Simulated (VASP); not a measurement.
# SrCd (Pm-3m) in VASP: further runs, part 2 of 2

VASP 6.6.1.

### 4 Single point, PBEsol

This run uses another cell than the first one, of 34.23 Å³/atom, 1.151 times its volume.

The input, INCAR:

```
SYSTEM = SrCd
PREC     = Accurate       ! precision mode
ENCUT    = 520            ! plane-wave cutoff, eV
EDIFF    = 1E-7           ! SCF threshold, eV
ISMEAR   = -1             ! smearing method
SIGMA    = 0.02           ! smearing width, eV
LREAL    = .False.        ! projectors in reciprocal space
LASPH    = .True.         ! aspherical terms in the spheres
NELM     = 80             ! most SCF steps
ALGO     = Normal         ! electronic algorithm
ISIF     = 2              ! what is computed and relaxed
LWAVE    = .False.        ! write WAVECAR
LCHARG   = .False.        ! write CHGCAR
GGA      = PS             ! functional
NBANDS   = 18             ! bands
```

The input, KPOINTS:

```
Automatic mesh
0
Gamma
  6 6 6
  0.5 0.5 0.5
```

The input, POSCAR:

```
SrCd
1.0
    4.0906748195      0.0000000000      0.0000000000
    0.0000000000      4.0906748195      0.0000000000
    0.0000000000      0.0000000000      4.0906748195
Sr Cd
1 1
Direct
    0.5000000000      0.5000000000      0.5000000000
    0.0000000000      0.0000000000      0.0000000000
```

Potentials or basis: VASP PAW PBE potentials, release 64 (Sr_sv, Cd).

Launch:

```console
> cat potpaw_PBE.64/Sr_sv/POTCAR potpaw_PBE.64/Cd/POTCAR > POTCAR
> mpirun -np 1 vasp_std > vasp.out
```

OUTCAR:

```text
SYSTEM = SrCd
   PREC = Accurate
   ENCUT = 520
   EDIFF = 1E-7
   ISMEAR = -1
   LREAL = .False.
   LASPH = .True.
   NELM = 80
   ISIF = 2
   GGA = PS

 ion  position               nearest neighbor table
   1  0.500  0.500  0.500-   2 3.54   2 3.54   2 3.54   2 3.54   2 3.54   2 3.54   2 3.54   2 3.54

   2  0.000  0.000  0.000-   1 3.54   1 3.54   1 3.54   1 3.54   1 3.54   1 3.54   1 3.54   1 3.54

  LATTYP: Found a simple cubic cell.
 ALAT       =     4.0906748195

  Lattice vectors:

 A1 = (   4.0906748195,   0.0000000000,   0.0000000000)
 A2 = (   0.0000000000,   4.0906748195,   0.0000000000)
 A3 = (   0.0000000000,   0.0000000000,   4.0906748195)

Analysis of symmetry for initial positions (statically):
=====================================================================
 Subroutine PRICEL returns:
 Original cell was already a primitive cell.

 Routine SETGRP: Setting up the symmetry group for a
 simple cubic supercell.

 Subroutine GETGRP returns: Found 48 space group operations
 (whereof 48 operations were pure point group operations)
 out of a pool of 48 trial point group operations.

The static configuration has the point symmetry O_h .

Analysis of symmetry for dynamics (positions and initial velocities):
=====================================================================
 Subroutine PRICEL returns:
 Original cell was already a primitive cell.

 Routine SETGRP: Setting up the symmetry group for a
 simple cubic supercell.

 Subroutine GETGRP returns: Found 48 space group operations
 (whereof 48 operations were pure point group operations)
 out of a pool of 48 trial point group operations.

The dynamic configuration has the point symmetry O_h .

 Subroutine INISYM returns: Found 48 space group operations
 (whereof 48 operations are pure point group operations),
 and found     1 'primitive' translations

----------------------------------------------------------------------------------------
[... 94 lines left out ...]
   EFERMI_NEDOS =   21; number of points for ismear=-14 and -15
   IALGO  =     38    algorithm
   IMIX   =      4    mixing-type and parameters
     AMIX     =   0.40;   BMIX     =  1.00
     AMIX_MAG =   1.60;   BMIX_MAG =  1.00
  volume/ion in A,a.u.               =      34.23       230.97
  Fermi-wavevector in a.u.,A,eV,Ry     =   1.121383  2.119107 17.109334  1.257501
  Thomas-Fermi vector in A             =   2.258036
   LORBIT       =      0    0 simple, 1 ext, 2 COOP (PROOUT), +10 PAW based schemes
   GGA     = PS    functional components
   LHFCALC =     F    Hartree Fock is set to
   AEXX    =    0.0000 exact exchange contribution
   IVDW    =     0    specifies the selected vdW correction
   LEPSILON=     F    determine dielectric tensor
   LRPA    =     F    only Hartree local field effects (RPA)
 non-spin polarized calculation
  energy-cutoff  :      520.00
  volume of cell :       68.45
 maximum number of plane-waves:      1854
   NGX = 15   NGY = 15   NGZ = 15

 number of electron      21.9999993 magnetization

 Free energy of the ion-electron system (eV)
  ---------------------------------------------------
  ext. energy  EPLUGINS =         0.00000000
  ---------------------------------------------------
  free energy    TOTEN  =        -3.61996818 eV

  energy without entropy =       -3.61433677  energy(sigma->0) =       -3.61715248

 E-fermi :   1.8561     XC(G=0):  -9.0168

 val. band max:        1.8475531823   @ k =   0.4167   0.4167   0.0833
 cond. band min:       1.9896905544   @ k =   0.2500   0.2500   0.0833
 fundamental gap:      0.1421373721
 Fermi energy:         1.8561256843

 k-point     1 :       0.0833    0.0833    0.0833
  band No.  band energies     occupation
      1     -33.9737      2.00000
      2     -15.9450      2.00000
      3     -15.9418      2.00000
      4     -15.9418      2.00000
      5      -6.6507      2.00000
      6      -6.6507      2.00000
[... 187 lines left out ...]
      5      -6.6271      2.00000
      6      -6.6152      2.00000
[... 10 lines left out ...]
     17       8.5100      0.00000
     18       8.5100      0.00000

------------------------ aborting loop because EDIFF is reached ----------------------------------------

  FORCE on cell =-STRESS in cart. coord.  units (eV):
  Direction    XX          YY          ZZ          XY          YZ          ZX
  --------------------------------------------------------------------------------------
  -------------------------------------------------------------------------------------
  Total       -0.8265274     -0.8265274     -0.8265274      0.0000000     -0.0000000      0.0000000
  in kB      -19.3456341    -19.3456341    -19.3456341      0.0000000     -0.0000000      0.0000000
  external PRESSURE =     -19.3456341 kB  Pullay stress =       0.0000000 kB

 VOLUME and BASIS-vectors are now :
 -----------------------------------------------------------------------------
  energy-cutoff  :      520.00
  volume of cell :       68.45
      direct lattice vectors                 reciprocal lattice vectors
     4.090674820  0.000000000  0.000000000     0.244458444  0.000000000  0.000000000
     0.000000000  4.090674820  0.000000000     0.000000000  0.244458444  0.000000000
     0.000000000  0.000000000  4.090674820     0.000000000  0.000000000  0.244458444

 POSITION                                       TOTAL-FORCE (eV/Angst)
 -----------------------------------------------------------------------------------
      2.04534      2.04534      2.04534         0.000000      0.000000      0.000000
      0.00000      0.00000      0.00000         0.000000      0.000000      0.000000
 -----------------------------------------------------------------------------------
    total drift:                                0.000000      0.000000     -0.000000

  FREE ENERGIE OF THE ION-ELECTRON SYSTEM (eV)
  ---------------------------------------------------
  free  energy   TOTEN  =        -3.6199681837 eV

  energy  without entropy=       -3.6143367728  energy(sigma->0) =       -3.61715248
```

OSZICAR:

```text
N       E                     dE             d eps       ncg     rms          rms(c)
DAV:   1     0.134047273557E+03    0.13405E+03   -0.11458E+04   360   0.113E+03
DAV:   2     0.317803707542E+01   -0.13087E+03   -0.12716E+03   380   0.281E+02
DAV:   3    -0.363834233890E+01   -0.68164E+01   -0.67915E+01   620   0.551E+01
DAV:   4    -0.375818594597E+01   -0.11984E+00   -0.11899E+00   414   0.512E+00
DAV:   5    -0.376002610576E+01   -0.18402E-02   -0.18399E-02   524   0.480E-01    0.166E+01
DAV:   6    -0.362517770692E+01    0.13485E+00   -0.48240E-01   392   0.547E+00    0.884E+00
DAV:   7    -0.362074221680E+01    0.44355E-02   -0.44402E-02   416   0.158E+00    0.145E+00
DAV:   8    -0.361994816752E+01    0.79405E-03   -0.58700E-03   526   0.739E-01    0.198E-01
DAV:   9    -0.361994398830E+01    0.41792E-05   -0.51284E-04   482   0.137E-01    0.334E-02
DAV:  10    -0.361996243165E+01   -0.18443E-04   -0.46148E-05   562   0.327E-02    0.175E-02
DAV:  11    -0.361996856646E+01   -0.61348E-05   -0.38961E-06   398   0.149E-02    0.529E-03
DAV:  12    -0.361996830635E+01    0.26011E-06   -0.44545E-07   434   0.450E-03    0.163E-03
DAV:  13    -0.361996820026E+01    0.10609E-06   -0.27569E-08   242   0.974E-04    0.142E-03
DAV:  14    -0.361996818367E+01    0.16592E-07   -0.19009E-08   202   0.538E-04
   1 F= -.36199682E+01 E0= -.36171525E+01  d E =-.563141E-02
```

Run time: 9.4 s. Hardware: 1 thread of Intel Xeon Platinum 8488C (Sapphire Rapids), shared host; peak memory 0.17 GiB.

Results:

| Quantity | Value |
| --- | --- |
| Free energy | -3.6200 eV |
| Pressure | -1.9 GPa |
| Band gap on the k mesh | zero (band 11 reaches 3.08 eV, above the bottom of band 12 at 1.37 eV) |

Levels at points of the mesh, in eV from the Fermi level:
| k point | band 8 | band 9 | band 10 | band 11 | band 12 | band 13 | band 14 | band 15 |
| --- | --- | --- | --- | --- | --- | --- | --- | --- |
| (0.08, 0.08, 0.08) | -8.41 | -8.40 | -5.39 | 1.23 | 1.23 | 2.63 | 3.69 | 3.69 |

Caveat: the PAW data sets were made with another functional, which shifts forces and pressure a little.

### 5 Overview

```tsv
cell	gap on the mesh (eV)	pressure (GPa)
a = 3.903 Å, 2 atoms	none	2.1
a = 3.982 Å, 2 atoms	none	0.1
a = 4.091 Å, 2 atoms	none	-1.9
```

Alike in all rows: task single point; level PBEsol; potentials or basis VASP PAW PBE potentials, release 64 (Sr_sv, Cd); no spin polarisation; k mesh 6 × 6 × 6, shifted; cutoff (eV) 520; smearing fermi-dirac 0.02 eV.

Caveats: the PAW data sets were made with another functional, which shifts forces and pressure a little.

Absolute energies hang on the potentials; compare differences alone.
